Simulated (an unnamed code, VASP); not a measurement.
# Cross-check of KMgF3 (Pm-3m) between VASP and the unnamed code, part 2 of 2

Aim: how closely do two programs agree when they are given the same cell, functional and k mesh? The cell is taken from a series of runs on this material, whose earlier steps may have relaxed, scaled, displaced or heated it; both programs get it as it stands.

VASP 6.6.1 and the unnamed code.

So far. Step 2 (VASP: single point, HSE06): The run ends at a pressure of 0.59 GPa.

## (3) the unnamed code: single point, HSE06

Level of this step: the unnamed code beside VASP: Kohn-Sham DFT, plane waves, HSE06 (unnamed code).

The unnamed code runs on its PAW soft_1 files.

The same cell, functional, mesh and smearing now go to the unnamed code.

Contents of input.yaml:

```yaml
crystal:
  lattice:
    - [3.9921374868, 0.0, 0.0]
    - [0.0, 3.9921374868, 0.0]
    - [0.0, 0.0, 3.9921374868]
  atoms:
    - { symbol: K, position: [0.5, 0.5, 0.5] }
    - { symbol: Mg, position: [0.0, 0.0, 0.0] }
    - { symbol: F, position: [0.0, 0.5, 0.0] }
    - { symbol: F, position: [0.0, 0.0, 0.5] }
    - { symbol: F, position: [0.5, 0.0, 0.0] }
basis:
  ecutwfc: 420
  xc_grid: 2
hamiltonian:
  xc: hse06
  pseudopotentials: { kind: paw, paw: { folder: soft_1 } }
kpoints:
  mp_grid: { grid: [5, 5, 5] }
scf:
  occupations: { method: fermi_dirac, width: 0.01 }
  max_iter: 150
output:
  forces: true
  stress: true
checkpoint:
  write: "../hse06.run"
  compress: false
  write_wavefunctions: false
  write_every: 100000
```

On the command line:

```bash
> dft run input.yaml --threads 4 --pin off --max-ram 15073MiB --backend cpu --events-out ev --progress --plain --runs-dir out
```

Numbers of over 12 decimals in the logs are rounded to 6 here.

The program printed:

```text
Warning: output.stress: scf.convergence.dr2_threshold = 1e-7 eV (the SCF's general default) is looser than the 5e-10 eV advised for a printed stress (1e-10 eV for each atom of the cell: 5). What an SCF threshold leaves in a stress goes as its square root, and in the free energy as the threshold itself, and one threshold admits the most on a small cell: [figures from the program's tests cut] Set scf.convergence.dr2_threshold to 5e-10 eV or tighter. The threshold is an SCF's pass mark: one that does not reach it within its budget of iterations ends unconverged, or closes short of it on a stop that the run arms, and scf.convergence.dr2_threshold's page says what that costs each kind of run
Warning: output.stress: scf.exx.energy_threshold = 1e-6 eV is looser than the 5e-8 eV advised for a stress under a hybrid functional (1e-8 eV for each atom of the cell: 5). Every SCF of the exchange loop can meet its threshold on dr2 while the loop round them stops early: no threshold on dr2 bounds what that leaves in the stress. Set scf.exx.energy_threshold to 5e-8 eV or tighter. The threshold is the loop's pass mark: a loop that does not reach it within its budget of cycles ends unconverged, and scf.exx.energy_threshold's page has the law
Engine: dft, x86_64-unknown-linux-gnu
Pseudopotentials: kind: paw
Pseudopotential: K, paw, valence charge 9, recommended cutoff 420 eV (normal), soft_1/K.paw
Pseudopotential: Mg, paw, valence charge 10, recommended cutoff 420 eV (normal), soft_1/Mg.paw
Pseudopotential: F, paw, valence charge 7, recommended cutoff 420 eV (normal), soft_1/F.paw
Functional definition: HSE06
  parameter a = 0.25
  parameter omega = 0.11/bohr
  exchange = pbe_x - a*pbe_x_sr(omega) + a*exact_x_sr(omega)
  correlation = pbe_c
Crystal: 5 atoms, lattice volume = 63.623 Å³
Basis set: ecut = 420 eV, 1237 PW (Γ), exchange–correlation on 54×54×54 points (8 copies of the dense FFT grid, shifted against one another)
Bands: 25, of which v1, the nominal top of the filled ones, is band 20 counted from 1 (19 counted from 0)
Symmetry: 48 space group operations
Space group: Pm-3m (ITA 221), of the structure as read, at distance tolerance 4.0e-5 Å
k-points: 10 of 125
Non-local potential: K, projectors of the file, l = 0: 3, l = 1: 2, l = 2: 2
Non-local potential: Mg, projectors of the file, l = 0: 3, l = 1: 2, l = 2: 1
Non-local potential: F, projectors of the file, l = 0: 2, l = 1: 2, l = 2: 1
PAW form: soft (Blöchl's): semilocal exchange-correlation on the pseudo side does not see the compensation charge
PAW frozen core: K, regenerated for the run's functional, and the local potential with it (the file was generated under x = pbe(κ = 0.804, μ = 0.219515), c = pbe(β = 0.066725))
PAW frozen core: Mg, regenerated for the run's functional, and the local potential with it (the file was generated under x = pbe(κ = 0.804, μ = 0.219515), c = pbe(β = 0.066725))
PAW frozen core: F, regenerated for the run's functional, and the local potential with it (the file was generated under x = pbe(κ = 0.804, μ = 0.219515), c = pbe(β = 0.066725))
PAW one-centre angular grid: K, 110 points (default); XC on 64 Gauss nodes
PAW one-centre angular grid: Mg, 110 points (default); XC on 96 Gauss nodes
PAW one-centre angular grid: F, 110 points (default); XC on 64 Gauss nodes
Initial density: superposition of atomic densities (chi_scale 0.1, normalization cell, long waves kept (reshape's long-wave potential 0.00 eV rms))
Initial wavefunctions: pseudopotential atomic-orbital guess
Functional: x = pbe(κ = 0.804, μ = 0.219515), c = pbe(β = 0.066725), warm-up for x = pbe(κ = 0.804, μ = 0.219515) + 0.25 (exact − pbe) at short range (hse, ω = 0.207870 Å⁻¹), c = pbe(β = 0.066725); HSE06 as pw.x's `hse` composes it (authors' and Libxc's form: `xc: wpbeh`)
SCF iter   1: F=—  HF=-5897.870043 eV  |F-HF|=—  |Δ(HF+E_count)|=         —  Δρ=1.37e-1  dr2=9.64e0  ethr=1.00e-1  ⟨swp⟩=7.1  Hψ=812  notcnv=0
preconditioner: auto → none  [insulator: Δε(μ)=4.893 eV  Ē_g=15.912 eV  σ=0.010 eV  W_gap=1.00  n_scr=18 (ndim 8)  ℏωp=25.5 eV  f_vac=0.000  D(μ)=0.00/eV (n_scr^D=0)]
SCF iter   2: F=—  HF=-5895.157390 eV  |F-HF|=—  |Δ(HF+E_count)|=    2.71e0  Δρ=7.65e-2  dr2=2.12e0  ethr=2.41e-2  ⟨swp⟩=4.9  Hψ=791  notcnv=0
iter 3 solved again at ethr=3.15e-4 eV; its pass at ethr=5.30e-3 eV (dr2=1.26e-1 eV) is discarded
SCF iter   3: F=—  HF=-5894.665796 eV  |F-HF|=—  |Δ(HF+E_count)|=   4.92e-1  Δρ=1.70e-2  dr2=1.29e-1  ethr=3.15e-4  ⟨swp⟩=4.4  Hψ=1211  notcnv=0  defer=10
SCF iter   4: F=-5894.716362 eV  HF=-5894.709557 eV  |F-HF|=6.80e-3  |Δ(HF+E_count)|=   4.38e-2  Δρ=4.04e-3  dr2=5.28e-3  ethr=3.15e-4  ⟨swp⟩=4.4  Hψ=663  notcnv=0  defer=3
SCF 1 stopped early in 4 iterations: F = -5894.716362 eV  dr2 = 5.28e-3
  greatest PAW one-centre occupation: 1.000 electrons in one spin orbital (limit 2), on the Mg atom at site 1 (counted from 0), in its partial waves of l = 0
Initial density: handed on by an earlier stage of this run
Initial wavefunctions: those handed on with the density
Functional: x = pbe(κ = 0.804, μ = 0.219515) + 0.25 (exact − pbe) at short range (hse, ω = 0.207870 Å⁻¹), c = pbe(β = 0.066725); HSE06 as pw.x's `hse` composes it (authors' and Libxc's form: `xc: wpbeh`)
Exchange kernel: α = 0.2500, screened, ω = 0.2079 Å⁻¹, Wigner–Seitz truncation, v(0) = 1045.3005 eV·Å³, q-mesh 5×5×5, nearest image of the exchange supercell L = 19.96 Å, pair-density grid 20×20×20, without the augmentation charges, whose exchange is taken in its separable form by FFT convolution over the k-point mesh (sized by the pseudopotential files, 27×27×27 at the most), smooth part of the exact exchange by density-matrix convolution
Frozen-core exchange: fock
SCF iter   1: F=—  HF=-5895.550026 eV  |F-HF|=—  |Δ(HF+E_count)|=         —  Δρ=9.92e-3  dr2=5.61e-2  ethr=1.32e-4  ⟨swp⟩=5.7  Hψ=956  notcnv=0
preconditioner: auto → none  [insulator: Δε(μ)=9.664 eV  Ē_g=22.154 eV  σ=0.010 eV  W_gap=1.00  n_scr=18 (ndim 8)  ℏωp=26.3 eV  f_vac=0.027  D(μ)=0.00/eV (n_scr^D=0)]
SCF iter   2: F=—  HF=-5895.544932 eV  |F-HF|=—  |Δ(HF+E_count)|=   5.09e-3  Δρ=3.93e-3  dr2=6.01e-3  ethr=1.27e-4  ⟨swp⟩=3.9  Hψ=612  notcnv=0
SCF iter   3: F=—  HF=-5895.554398 eV  |F-HF|=—  |Δ(HF+E_count)|=   9.47e-3  Δρ=5.41e-4  dr2=2.54e-4  ethr=1.28e-5  ⟨swp⟩=4.7  Hψ=681  notcnv=0  defer=2
SCF iter   4: F=-5895.554340 eV  HF=-5895.554372 eV  |F-HF|=3.16e-5  |Δ(HF+E_count)|=   2.65e-5  Δρ=1.28e-4  dr2=9.26e-6  ethr=4.49e-7  ⟨swp⟩=3.4  Hψ=704  notcnv=0
SCF 2 stopped early in 4 iterations: F = -5895.554340 eV  dr2 = 9.26e-6
hybrid outer 1: dexx = +9.497e-3 eV, tail = 6.86e-5 eV
Exchange kernel: α = 0.2500, screened, ω = 0.2079 Å⁻¹, Wigner–Seitz truncation, v(0) = 1045.3005 eV·Å³, q-mesh 5×5×5, nearest image of the exchange supercell L = 19.96 Å, pair-density grid 20×20×20, without the augmentation charges, whose exchange is taken in its separable form by FFT convolution over the k-point mesh (sized by the pseudopotential files, 27×27×27 at the most), smooth part of the exact exchange by density-matrix convolution
Frozen-core exchange: fock
SCF iter   1: F=—  HF=-5895.554584 eV  |F-HF|=—  |Δ(HF+E_count)|=         —  Δρ=1.20e-4  dr2=2.77e-6  ethr=8.58e-7  ⟨swp⟩=5.9  Hψ=599  notcnv=0
preconditioner: auto → none  [insulator: Δε(μ)=9.603 eV  Ē_g=20.823 eV  σ=0.010 eV  W_gap=1.00  n_scr=18 (ndim 8)  ℏωp=25.5 eV  f_vac=0.038  D(μ)=0.00/eV (n_scr^D=0)]
SCF iter   2: F=—  HF=-5895.554584 eV  |F-HF|=—  |Δ(HF+E_count)|=   3.52e-8  Δρ=2.70e-5  dr2=1.89e-7  ethr=6.55e-9  ⟨swp⟩=3.9  Hψ=645  notcnv=0
SCF iter   3: F=—  HF=-5895.554585 eV  |F-HF|=—  |Δ(HF+E_count)|=   8.69e-7  Δρ=1.10e-5  dr2=4.21e-8  ethr=3.01e-10  ⟨swp⟩=4.9  Hψ=749  notcnv=0  defer=2
SCF iter   4: F=-5895.554585 eV  HF=-5895.554585 eV  |F-HF|=3.37e-10  |Δ(HF+E_count)|=   1.51e-8  Δρ=1.65e-6  dr2=1.20e-9  ethr=1.01e-10  ⟨swp⟩=3.4  Hψ=549  notcnv=0
SCF 3 converged in 4 iterations: F = -5895.554585 eV  dr2 = 1.20e-9
  Residual-converged pass: ⟨swp⟩=2.9  Hψ=637  notcnv=0  max |occ|·‖R‖ = 2.3e-6 eV (tolerance 2.4e-6 eV)  dr2=1.19e-9  dr2_onsite=1.08e-10  max |Δocc| = 0.0e0
hybrid outer 2: dexx = +1.135e-6 eV, tail = 2.45e-8 eV, Δε = 7.09e-3 eV (about 2.05e-4 eV left of the loop's levels)
hybrid SCF converged: 2 outer / 8 inner (+4 warm-up), last move |dexx| = 1.13e-6 eV, tail = 2.45e-8 eV
Stability not checked: this state was not tested for a lower state beside it, because the functional holds exact exchange (a hybrid, or Hartree-Fock), whose exchange loop this test does not read (fock_operator; see scf.lower_state_search)
Free energy (F): -5895.554585 eV
Frozen-core exchange: fock
Harris-Foulkes:  -5895.554585 eV  (|F-HF|=3.37e-10)
Internal energy: -5895.554585 eV  (E = F + TS)
E sigma→0 (E₀):  -5895.554585 eV
Fermi energy:    5.815448 eV
--- Per-component energies (eV) ---
  E_band       = -603.907395
  E_kinetic    = 930.142594
  E_local      = -3851.951853  (includes V_loc(G=0)·N_el)
  E_nonlocal   = 463.972820
  E_hartree    = 1376.775218
  E_xc         = -317.653570
  E_vxc        = -397.658366  (∫ρ·V_xc dr)
  E_exx        = -156.398606  (= α·E_x^exact, valence–valence)
  E_paw        = -1622.791413  (= ΣΔE_a)
  E_vpaw       = -189.168263  (= ΣTr[D̂ρ^β])
  E_aug_tail   = 0.001984  (compensation charges beyond the density's cutoff)
  E_ewald      = -2717.385151
  E_core_change = -0.266602  (= ΣΔE_core)
  E_smearing   = -0.000000  (= −TS)
  E_closure    = -0.000004  (closes the sum)
  Σ components = -5895.554585   (vs F -5895.554585, Δ=0.00e0)
--- Forces (eV/Å), atoms counted from 1 ---
  atom   1  K      0.00000000    -0.00000000    -0.00000000
  atom   2  Mg    -0.00000000     0.00000000     0.00000000
  atom   3  F      0.00000000    -0.00000000    -0.00000000
  atom   4  F      0.00000000    -0.00000000     0.00000000
  atom   5  F      0.00000000    -0.00000000     0.00000000
  max |Σ_I F_I| component: 3.62e-29 eV/Å
--- Stress (GPa, compression-positive) ---
        0.807739       0.000000       0.000000
       -0.000000       0.807739       0.000000
        0.000000       0.000000       0.807739
  P = ⅓ Tr σ = 0.8077 GPa (8.077 kbar)
--- Band table (eV; the first three rows and the last of 10) ---
  k-point 0: bands = [... 16 lower, 0.4091, 0.7647, 0.7647, 0.7647, 10.6060]
  k-point 1: bands = [... 16 lower, 0.3329, 0.4108, 0.6865, 0.6865, 11.2922]
  k-point 2: bands = [... 16 lower, 0.2016, 0.2016, 0.5617, 0.5617, 12.8568]
  k-point 9: bands = [... 16 lower, -0.1052, 0.9504, 0.9504, 1.0017, 13.9826]
  guard bands above this table: 4 of the run's 25 bands. The solve was not asked for them (output.publish_guard_bands: true or output.eigenvalues: true publishes all)
```

The job ended after 14 s (4 threads of Intel Xeon Platinum 8488C (Sapphire Rapids), shared host; peak memory 1.3 GiB).

The run ends at a pressure of 0.81 GPa.

## (4) Side by side

Known differences besides the potentials themselves: exact exchange at q = 0 is treated differently, which shows on coarse meshes; VASP keeps PBE cores, the unnamed code makes them for the functional; the data sets hold 40 valence electrons in the unnamed code (on its PAW soft_1 files) and 32 in VASP; the cutoff is 420 eV in the unnamed code and 520 eV in VASP; VASP takes a coarser grid for exact exchange (PRECFOCK = Fast). Total energies have different zeros and are not compared.

Both answers:

```csv
quantity,unnamed code,VASP,difference
pressure (GPa),0.81,0.59,+0.22
gap on the k mesh (eV),9.604,9.561,+0.043
```

A gap on the mesh is an upper bound, since the band edges may lie between its points.

## (5) What came out

- difference in gap on the k mesh (single point, HSE06): 0.043 eV

In words: The difference in gap on the k mesh is 0.043 eV (single point, HSE06), within the 0.08 eV picked in this series as the mark of a large difference. The data sets hold unlike numbers of valence electrons (40 in the unnamed code and 32 in VASP), so part of the differences may come from the potentials. How closely two codes agree says nothing of how well the functional describes the real material.

[Lines on the potential files, build, host, timing and source positions are cut from VASP's logs without a mark.]

[Logs are printed without paths, hosts, clocks, repeated set-up lines and the standing remarks that a program may print on its own settings, such as how far it seeks lower states.]

[Hosts, paths, dates, database ids (printed as entryN), source tags and the programs' standing remarks are cut or masked in the printed files.]

[VASP runs that did not converge can be left out without a line of their own.]
